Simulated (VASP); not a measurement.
# CrO2: structure and properties in VASP, part 5 of 8

Wanted: the relaxed cell of CrO2 and its properties. The start is a cell from a database of measured crystal structures.

VASP 6.6.1; AM05, spin-polarised from an antiferromagnetic start; plane waves and PAW (Cr_pv, O).

Still holding for the runs below: The magnetic state follows from one typed start and may not be the lowest. Oxides and halides of Cr are often magnetic insulators, and a metal at this level, without U or exact exchange, may be an artefact.

So far. Step 6 (Band structure (AM05)): Spin up: of the bands kept, 2 cross the Fermi level on this path. Spin down: of the bands kept, 2 cross the Fermi level on this path. Step 7 (Density of states (AM05)): The finer mesh and the other smearing move the Fermi level by -0.01 eV from the 5×5×7 run, a small shift, which tests the Fermi level alone.

### Step 8. Vibrations at Γ (AM05)

Zone-centre modes test whether the atoms sit at a minimum within this cell. IBRION = 8 takes the force constants from linear response, which needs tightly converged orbitals.

INCAR reads:

```
SYSTEM = CrO2
PREC = Accurate
ENCUT = 520
EDIFF = 1E-08
NELM = 100
ISMEAR = 1
SIGMA = 0.2
LREAL = .FALSE.
ALGO = Normal
GGA = AM
NBANDS = 33
ISPIN = 2
MAGMOM = 1.729 -1.729 0.034 -0.034 0.034 -0.034
LMAXMIX = 4
LORBIT = 11
LWAVE = .FALSE.
LCHARG = .FALSE.
KPAR = 2
IBRION = 8
ISIF = 2
```

POSCAR reads:

```
CrO2
1.0
    4.4292283990      0.0000000000      0.0000000000
    0.0000000000      4.4292283990      0.0000000000
    0.0000000000      0.0000000000      2.8442225182
Cr O
2 4
Direct
    0.5000000000      0.5000000000      0.5000000000
    0.0000000000      0.0000000000      0.0000000000
    0.8049222138      0.1950777862      0.5000000000
    0.6950777862      0.6950777862      0.0000000000
    0.1950777862      0.8049222138      0.5000000000
    0.3049222138      0.3049222138      0.0000000000
```

KPOINTS reads:

```
Automatic mesh
0
Gamma
7 7 11
0 0 0
```

The projector-augmented-wave data sets are Cr_pv and O (PBE family, release 64).

Run with:

```
> mpirun -np 2 vasp_std
```

What it wrote:

```text
[... set-up lines as in an earlier step ...]
 entering main loop
       N       E                     dE             d eps       ncg     rms          rms(c)
DAV:   1     0.597955605232E+03    0.59796E+03   -0.26190E+04  7920   0.165E+03
DAV:   2    -0.133368870827E+02   -0.61129E+03   -0.55854E+03  8773   0.490E+02
DAV:   3    -0.651850146401E+02   -0.51848E+02   -0.50651E+02  8371   0.156E+02
DAV:   4    -0.662702012859E+02   -0.10852E+01   -0.10781E+01  9183   0.222E+01
DAV:   5    -0.663007664918E+02   -0.30565E-01   -0.30546E-01 10100   0.338E+00    0.437E+01
DAV:   6    -0.596084074169E+02    0.66924E+01   -0.79118E+01  9062   0.941E+01    0.385E+01
DAV:   7    -0.538334510372E+02    0.57750E+01   -0.49679E+01  8641   0.958E+01    0.193E+01
DAV:   8    -0.514933704236E+02    0.23401E+01   -0.56624E+00  8566   0.237E+01    0.653E+00
DAV:   9    -0.512678659870E+02    0.22550E+00   -0.75617E-01  9995   0.864E+00    0.263E+00
DAV:  10    -0.512716773822E+02   -0.38114E-02   -0.11903E-01 10113   0.259E+00    0.171E+00
DAV:  11    -0.512769916341E+02   -0.53143E-02   -0.24620E-02 10288   0.188E+00    0.983E-01
DAV:  12    -0.512712378371E+02    0.57538E-02   -0.11352E-02  9537   0.150E+00    0.323E-01
DAV:  13    -0.512714816805E+02   -0.24384E-03   -0.15097E-03  9285   0.257E-01    0.182E-01
DAV:  14    -0.512714566569E+02    0.25024E-04   -0.22693E-04  9363   0.188E-01    0.666E-02
DAV:  15    -0.512714525577E+02    0.40992E-05   -0.54008E-05 10986   0.827E-02    0.333E-02
DAV:  16    -0.512714483219E+02    0.42357E-05   -0.16765E-05 10256   0.472E-02    0.180E-02
DAV:  17    -0.512714488376E+02   -0.51561E-06   -0.55406E-06  8409   0.178E-02    0.612E-03
DAV:  18    -0.512714488318E+02    0.57280E-08   -0.75777E-07  8483   0.103E-02    0.235E-03
DAV:  19    -0.512714488873E+02   -0.55476E-07   -0.14122E-07  8995   0.342E-03    0.151E-03
DAV:  20    -0.512714489024E+02   -0.15090E-07   -0.37845E-08  7398   0.120E-03    0.876E-04
DAV:  21    -0.512714489099E+02   -0.74824E-08   -0.12703E-08  5363   0.816E-04
   1 F= -.51271449E+02 E0= -.51272900E+02  d E =0.435194E-02  mag=     0.0000
 Linear response reoptimize wavefunctions to high precision
DAV:   1    -0.512714489091E+02    0.74215E-09   -0.56417E-09  7507   0.463E-04
DAV:   2    -0.512714489092E+02   -0.31832E-10   -0.42802E-10  4317   0.156E-04
 Linear response DOF=           4
 Linear response progress:
  Degree of freedom:   1/  4
       N       E                     dE             d eps       ncg     rms          rms(c)
RMM:   1    -0.740696369355E+00   -0.74070E+00   -0.35194E+01 20421   0.764E+01
RMM:   2    -0.823468996447E+00   -0.82773E-01   -0.12369E-01 28847   0.226E+00    0.525E-01
RMM:   3    -0.819072114997E+00    0.43969E-02   -0.18432E-02 31207   0.623E-01    0.301E-01
RMM:   4    -0.819133541711E+00   -0.61427E-04   -0.12940E-03 32716   0.204E-01    0.973E-02
RMM:   5    -0.818270889629E+00    0.86265E-03   -0.48149E-04 32646   0.114E-01    0.110E-01
RMM:   6    -0.818058133446E+00    0.21276E-03   -0.79824E-05 31510   0.621E-02    0.127E-01
RMM:   7    -0.817641239119E+00    0.41689E-03   -0.49479E-05 30977   0.362E-02    0.200E-02
RMM:   8    -0.817398900605E+00    0.24234E-03   -0.15111E-06 34859   0.147E-02    0.105E-02
RMM:   9    -0.817217340227E+00    0.18156E-03   -0.29130E-06 36255   0.766E-03    0.267E-03
RMM:  10    -0.817223429837E+00   -0.60896E-05   -0.37335E-07 38069   0.276E-03    0.121E-03
RMM:  11    -0.817234401734E+00   -0.10972E-04    0.84210E-08 36753   0.121E-03    0.757E-04
RMM:  12    -0.817243706417E+00   -0.93047E-05   -0.13237E-08 36596   0.672E-04    0.218E-04
RMM:  13    -0.817247312244E+00   -0.36058E-05   -0.61155E-08 41696   0.298E-04    0.925E-05
RMM:  14    -0.817248257032E+00   -0.94479E-06    0.12316E-08 41651   0.121E-04    0.422E-05
RMM:  15    -0.817248863358E+00   -0.60633E-06    0.40858E-09 42039   0.616E-05    0.186E-05
RMM:  16    -0.817249007659E+00   -0.14430E-06    0.10658E-10 43026   0.337E-05    0.882E-06
RMM:  17    -0.817248991794E+00    0.15865E-07    0.91785E-10 45026   0.200E-05    0.376E-06
RMM:  18    -0.817248974408E+00    0.17387E-07    0.68715E-09 44471   0.137E-05    0.226E-06
RMM:  19    -0.817248957150E+00    0.17257E-07    0.61252E-09 44203   0.106E-05    0.997E-07
RMM:  20    -0.817248943685E+00    0.13466E-07    0.26161E-09 41356   0.882E-06    0.440E-07
RMM:  21    -0.817248943607E+00    0.78105E-10   -0.65411E-10 37647   0.788E-06    0.269E-07
 first order change of Fermi-energy   0.52978E-03
 force on displaced ion       1 direction 1 : -18.869  -5.207   0.000
 Linear response progress:
  Degree of freedom:   2/  4
       N       E                     dE             d eps       ncg     rms          rms(c)
RMM:   1    -0.698741323742E+00   -0.69874E+00   -0.34686E+01 13594   0.735E+01
RMM:   2    -0.778451844630E+00   -0.79711E-01   -0.10900E-01 18709   0.207E+00    0.526E-01
RMM:   3    -0.773958857597E+00    0.44930E-02   -0.14698E-02 20733   0.519E-01    0.289E-01
RMM:   4    -0.774173471188E+00   -0.21461E-03   -0.80204E-04 21749   0.156E-01    0.112E-01
RMM:   5    -0.773481705649E+00    0.69177E-03   -0.24164E-04 20687   0.100E-01    0.224E-01
RMM:   6    -0.773220012715E+00    0.26169E-03   -0.94710E-05 19641   0.692E-02    0.672E-02
RMM:   7    -0.772733158791E+00    0.48685E-03   -0.16999E-05 21662   0.253E-02    0.203E-02
RMM:   8    -0.772325683026E+00    0.40748E-03   -0.56733E-06 21379   0.148E-02    0.764E-03
RMM:   9    -0.772301769067E+00    0.23914E-04   -0.86588E-07 22221   0.618E-03    0.245E-03
RMM:  10    -0.772309937535E+00   -0.81685E-05   -0.45264E-07 23230   0.272E-03    0.120E-03
RMM:  11    -0.772320836193E+00   -0.10899E-04   -0.18442E-07 24503   0.116E-03    0.698E-04
RMM:  12    -0.772329458736E+00   -0.86225E-05   -0.18006E-07 24483   0.549E-04    0.166E-04
RMM:  13    -0.772330438710E+00   -0.97997E-06   -0.87744E-08 26944   0.247E-04    0.615E-05
RMM:  14    -0.772331348090E+00   -0.90938E-06   -0.49523E-08 26077   0.119E-04    0.293E-05
RMM:  15    -0.772331790016E+00   -0.44193E-06   -0.26184E-08 26733   0.700E-05    0.121E-05
RMM:  16    -0.772331823785E+00   -0.33769E-07   -0.27815E-08 28302   0.434E-05    0.662E-06
RMM:  17    -0.772331795035E+00    0.28749E-07    0.13116E-08 27729   0.296E-05    0.389E-06
RMM:  18    -0.772331773429E+00    0.21607E-07   -0.14126E-08 26080   0.218E-05    0.174E-06
RMM:  19    -0.772331761239E+00    0.12190E-07   -0.38412E-09 22932   0.169E-05    0.800E-07
RMM:  20    -0.772331753734E+00    0.75045E-08   -0.11053E-08 21117   0.137E-05    0.586E-07
 first order change of Fermi-energy   0.14447E-02
 force on displaced ion       1 direction 3 :  -0.000  -0.000  -9.146
 Linear response progress:
  Degree of freedom:   3/  4
       N       E                     dE             d eps       ncg     rms          rms(c)
RMM:   1    -0.380110545927E+00   -0.38011E+00    0.26473E-01 44994   0.303E+00
RMM:   2    -0.370463787425E+00    0.96468E-02   -0.17329E-02 30418   0.675E-01    0.343E-01
RMM:   3    -0.372017600815E+00   -0.15538E-02   -0.30965E-03 33278   0.230E-01    0.546E-01
RMM:   4    -0.372241824958E+00   -0.22422E-03   -0.63264E-04 30935   0.166E-01    0.218E-01
RMM:   5    -0.373023568180E+00   -0.78174E-03   -0.42239E-04 31924   0.105E-01    0.972E-02
RMM:   6    -0.373525340787E+00   -0.50177E-03   -0.11937E-04 31564   0.649E-02    0.564E-02
RMM:   7    -0.373571282638E+00   -0.45942E-04   -0.22822E-05 31681   0.297E-02    0.269E-02
RMM:   8    -0.373573068422E+00   -0.17858E-05   -0.60201E-06 34469   0.145E-02    0.813E-03
RMM:   9    -0.373568683531E+00    0.43849E-05   -0.95839E-07 36383   0.581E-03    0.375E-03
RMM:  10    -0.373565408361E+00    0.32752E-05   -0.35328E-07 39927   0.220E-03    0.232E-03
RMM:  11    -0.373562407688E+00    0.30007E-05   -0.39120E-08 38224   0.109E-03    0.926E-04
RMM:  12    -0.373560842117E+00    0.15656E-05   -0.98873E-08 39527   0.492E-04    0.415E-04
RMM:  13    -0.373560740142E+00    0.10198E-06   -0.12173E-07 43281   0.196E-04    0.223E-04
RMM:  14    -0.373561045759E+00   -0.30562E-06    0.12610E-08 40414   0.890E-05    0.769E-05
RMM:  15    -0.373561202342E+00   -0.15658E-06    0.31437E-08 41546   0.451E-05    0.357E-05
RMM:  16    -0.373561217462E+00   -0.15120E-07   -0.19966E-09 43995   0.236E-05    0.170E-05
RMM:  17    -0.373561244190E+00   -0.26728E-07   -0.81575E-10 44871   0.143E-05    0.695E-06
RMM:  18    -0.373561257049E+00   -0.12859E-07    0.14642E-09 46357   0.877E-06    0.355E-06
RMM:  19    -0.373561256151E+00    0.89776E-09    0.26012E-10 45096   0.667E-06    0.192E-06
 first order change of Fermi-energy   0.29086E+00
 force on displaced ion       3 direction 1 : -11.956   4.910   0.000
 Linear response progress:
  Degree of freedom:   4/  4
       N       E                     dE             d eps       ncg     rms          rms(c)
RMM:   1    -0.366437084461E+00   -0.36644E+00    0.26539E-01 44281   0.307E+00
RMM:   2    -0.355301876252E+00    0.11135E-01   -0.13655E-02 30212   0.608E-01    0.291E-01
RMM:   3    -0.357302611483E+00   -0.20007E-02   -0.28633E-03 34242   0.196E-01    0.176E-01
RMM:   4    -0.358511080348E+00   -0.12085E-02   -0.39295E-04 33514   0.861E-02    0.803E-02
RMM:   5    -0.359059092545E+00   -0.54801E-03   -0.93881E-05 33833   0.413E-02    0.469E-02
RMM:   6    -0.359088350921E+00   -0.29258E-04    0.21287E-05 33294   0.268E-02    0.792E-02
RMM:   7    -0.359097604445E+00   -0.92535E-05   -0.41883E-05 31804   0.194E-02    0.210E-02
RMM:   8    -0.359154081913E+00   -0.56477E-04    0.10341E-06 34966   0.896E-03    0.654E-03
RMM:   9    -0.359175321334E+00   -0.21239E-04   -0.42499E-06 34953   0.437E-03    0.347E-03
RMM:  10    -0.359170782403E+00    0.45389E-05    0.36525E-06 34701   0.265E-03    0.186E-03
RMM:  11    -0.359165942587E+00    0.48398E-05   -0.13316E-06 36840   0.130E-03    0.738E-04
RMM:  12    -0.359164096771E+00    0.18458E-05    0.22675E-07 42976   0.482E-04    0.291E-04
RMM:  13    -0.359164399317E+00   -0.30255E-06   -0.62084E-08 39907   0.179E-04    0.123E-04
RMM:  14    -0.359164906915E+00   -0.50760E-06    0.52858E-08 40359   0.839E-05    0.266E-05
RMM:  15    -0.359164968814E+00   -0.61898E-07    0.36554E-08 45180   0.319E-05    0.198E-05
RMM:  16    -0.359164962364E+00    0.64500E-08    0.13537E-08 45397   0.148E-05    0.940E-06
 first order change of Fermi-energy  -0.35781E-03
 force on displaced ion       3 direction 3 :   0.010  -0.010  -9.205
 Linear response finished
```

The job ended after 20 min (2 MPI ranks of Intel Xeon Platinum 8488C (Sapphire Rapids), shared host; peak memory 2.1 GiB; 39 min of CPU time).

OUTCAR, selected parts (step 8):

```text
   k-points           NKPTS =     60   k-points in BZ     NKDIM =     60   number of bands    NBANDS=     33

   NELECT =      48.0000    total number of electrons

  Total       -0.0613822     -0.0613822      0.2984279     -0.0000000      0.0000000      0.0000000
  in kB       -1.7625162     -1.7625162      8.5690023     -0.0000000      0.0000000      0.0000000
  external PRESSURE =       1.6813233 kB  Pullay stress =       0.0000000 kB

 POSITION                                       TOTAL-FORCE (eV/Angst)
 -----------------------------------------------------------------------------------
      2.21461      2.21461      1.42211         0.000000      0.000000     -0.000000
      0.00000      0.00000      0.00000         0.000000      0.000000     -0.000000
      3.56518      0.86404      1.42211        -0.010471      0.010471     -0.000000
      3.07866      3.07866      0.00000         0.010471      0.010471     -0.000000
      0.86404      3.56518      1.42211         0.010471     -0.010471      0.000000
      1.35057      1.35057      0.00000        -0.010471     -0.010471      0.000000
 -----------------------------------------------------------------------------------
    total drift:                                0.000000      0.000000      0.000000

 Eigenvectors and eigenvalues of the dynamical matrix
 ----------------------------------------------------

   1 f  =   20.754022 THz   130.401367 2PiTHz  692.279664 cm-1    85.831700 meV
             X         Y         Z           dx          dy          dz
      2.214614  2.214614  1.422111     0.000000   -0.000000   -0.000000
      0.000000  0.000000  0.000000    -0.000000    0.000000    0.000000
      3.565184  0.864044  1.422111     0.353553   -0.353553    0.000000
      3.078658  3.078658  0.000000     0.353553    0.353553    0.000000
      0.864044  3.565184  1.422111    -0.353553    0.353553    0.000000
      1.350570  1.350570  0.000000    -0.353553   -0.353553    0.000000

   2 f  =   17.210333 THz   108.135709 2PiTHz  574.074902 cm-1    71.176184 meV
             X         Y         Z           dx          dy          dz
      2.214614  2.214614  1.422111    -0.000000   -0.000000   -0.000000
      0.000000  0.000000  0.000000     0.000000    0.000000    0.000000
      3.565184  0.864044  1.422111    -0.353553    0.353553    0.000000
      3.078658  3.078658  0.000000     0.353553    0.353553    0.000000
      0.864044  3.565184  1.422111     0.353553   -0.353553   -0.000000
      1.350570  1.350570  0.000000    -0.353553   -0.353553    0.000000

   3 f  =   15.792313 THz    99.226030 2PiTHz  526.774863 cm-1    65.311730 meV
             X         Y         Z           dx          dy          dz
      2.214614  2.214614  1.422111    -0.301761   -0.034352   -0.000000
      0.000000  0.000000  0.000000     0.338688   -0.157575    0.000000
      3.565184  0.864044  1.422111    -0.438206    0.167790    0.000000
      3.078658  3.078658  0.000000     0.404848    0.005585    0.000000
      0.864044  3.565184  1.422111    -0.438206    0.167790   -0.000000
      1.350570  1.350570  0.000000     0.404848    0.005585    0.000000

   4 f  =   15.792313 THz    99.226030 2PiTHz  526.774863 cm-1    65.311730 meV
             X         Y         Z           dx          dy          dz
      2.214614  2.214614  1.422111    -0.157575   -0.338688   -0.000000
      0.000000  0.000000  0.000000    -0.034352    0.301761    0.000000
      3.565184  0.864044  1.422111     0.005585   -0.404848   -0.000000
      3.078658  3.078658  0.000000     0.167790    0.438206   -0.000000
      0.864044  3.565184  1.422111     0.005585   -0.404848   -0.000000
      1.350570  1.350570  0.000000     0.167790    0.438206    0.000000

   5 f  =   13.493273 THz    84.780733 2PiTHz  450.087129 cm-1    55.803667 meV
             X         Y         Z           dx          dy          dz
      2.214614  2.214614  1.422111     0.000000    0.000000    0.000000
      0.000000  0.000000  0.000000    -0.000000   -0.000000   -0.000000
[...]
X         Y         Z           dx          dy          dz
      2.214614  2.214614  1.422111     0.000000   -0.000000    0.000000
      0.000000  0.000000  0.000000    -0.000000    0.000000   -0.000000
      3.565184  0.864044  1.422111     0.000000    0.000000    0.707107
      3.078658  3.078658  0.000000     0.000000   -0.000000    0.000025
      0.864044  3.565184  1.422111     0.000000    0.000000   -0.707107
      1.350570  1.350570  0.000000    -0.000000    0.000000   -0.000025

   9 f  =   11.696443 THz    73.490920 2PiTHz  390.151351 cm-1    48.372581 meV
             X         Y         Z           dx          dy          dz
      2.214614  2.214614  1.422111     0.009274    0.528065   -0.000000
      0.000000  0.000000  0.000000     0.249361   -0.583907   -0.000000
      3.565184  0.864044  1.422111    -0.062378   -0.224712    0.000000
      3.078658  3.078658  0.000000    -0.170258    0.274940    0.000000
      0.864044  3.565184  1.422111    -0.062378   -0.224712   -0.000000
      1.350570  1.350570  0.000000    -0.170258    0.274940   -0.000000

  10 f  =   11.696443 THz    73.490920 2PiTHz  390.151351 cm-1    48.372581 meV
             X         Y         Z           dx          dy          dz
      2.214614  2.214614  1.422111     0.583907    0.249361    0.000000
      0.000000  0.000000  0.000000    -0.528065    0.009274    0.000000
      3.565184  0.864044  1.422111    -0.274940   -0.170258   -0.000000
      3.078658  3.078658  0.000000     0.224712   -0.062378   -0.000000
      0.864044  3.565184  1.422111    -0.274940   -0.170258    0.000000
      1.350570  1.350570  0.000000     0.224712   -0.062378   -0.000000

  11 f  =    9.191080 THz    57.749259 2PiTHz  306.581427 cm-1    38.011235 meV
             X         Y         Z           dx          dy          dz
      2.214614  2.214614  1.422111    -0.000000    0.000000    0.435201
      0.000000  0.000000  0.000000     0.000000    0.000000    0.435201
      3.565184  0.864044  1.422111    -0.000000   -0.000000   -0.394081
      3.078658  3.078658  0.000000    -0.000000   -0.000000   -0.394081
      0.864044  3.565184  1.422111     0.000000   -0.000000   -0.394081
      1.350570  1.350570  0.000000    -0.000000    0.000000   -0.394081

  12 f  =    7.466492 THz    46.913352 2PiTHz  249.055359 cm-1    30.878915 meV
             X         Y         Z           dx          dy          dz
      2.214614  2.214614  1.422111    -0.112703    0.294144    0.000000
      0.000000  0.000000  0.000000     0.386127    0.472136   -0.000000
      3.565184  0.864044  1.422111    -0.141183   -0.348745   -0.000000
      3.078658  3.078658  0.000000    -0.102810   -0.335053    0.000000
      0.864044  3.565184  1.422111    -0.141183   -0.348745    0.000000
      1.350570  1.350570  0.000000    -0.102810   -0.335053    0.000000

  13 f  =    7.466492 THz    46.913352 2PiTHz  249.055359 cm-1    30.878915 meV
             X         Y         Z           dx          dy          dz
      2.214614  2.214614  1.422111     0.472136   -0.386127    0.000000
      0.000000  0.000000  0.000000     0.294144    0.112703   -0.000000
      3.565184  0.864044  1.422111    -0.335053    0.102810    0.000000
      3.078658  3.078658  0.000000    -0.348745    0.141183    0.000000
      0.864044  3.565184  1.422111    -0.335053    0.102810   -0.000000
      1.350570  1.350570  0.000000    -0.348745    0.141183    0.000000
    [... 43 further lines ...]
      0.864044  3.565184  1.422111    -0.055230    0.305219    0.000000
      1.350570  1.350570  0.000000    -0.055768    0.305317    0.000000

 ELASTIC MODULI CONTR FROM IONIC RELAXATION (kBar)
 Direction    XX          YY          ZZ          XY          YZ          ZX
 --------------------------------------------------------------------------------
 XX        -456.4603    257.3616   -228.7340     -0.0000     -0.0000      0.0000
 YY         257.3616   -456.4603   -228.7340      0.0000      0.0000     -0.0000
 ZZ        -228.7340   -228.7340   -525.5611      0.0000      0.0000     -0.0000
 XY           0.0000      0.0000      0.0000     -0.6842     -0.0000      0.0000
 YZ          -0.0000      0.0000      0.0000     -0.0000   -246.2262     -0.0000
 ZX           0.0000     -0.0000     -0.0000      0.0000     -0.0000   -161.2555
 --------------------------------------------------------------------------------

 magnetization (x)
# of ion       s       p       d       tot
------------------------------------------
    1        0.007   0.015   1.715   1.737
    2       -0.007  -0.015  -1.715  -1.737
    3        0.001   0.032   0.000   0.033
    4       -0.001  -0.032   0.000  -0.033
    5        0.001   0.032   0.000   0.033
    6       -0.001  -0.032   0.000  -0.033
--------------------------------------------------
tot          0.000   0.000   0.000   0.000

[... 7 parts as in an earlier step ...]

[... 3 further parts left out ...]
```

Energies printed during the response cycles are not total energies of the cell.

This step gave:

```yaml
bands: 33
pressure_of_the_cell: 0.1681 GPa
largest_force_of_the_cell: 0.01481 eV/Å
fermi_energy: 5.870 eV
```

(Continued in part 6 of 8.)

[Lines on the potential files, build, host, timing and source positions are cut from VASP's logs without a mark.]

[Logs are printed without paths, hosts, clocks, repeated set-up lines and the standing remarks that a program may print on its own settings, such as how far it seeks lower states.]

[Hosts, paths, dates, database ids (printed as entryN), source tags and the programs' standing remarks are cut or masked in the printed files.]

[A measured line is paired with the nearest computed mode of its activity, which favours agreement.]

[In band tables of VASP the shares of atoms and orbitals are scaled to a sum of 1 inside the atoms' spheres.]
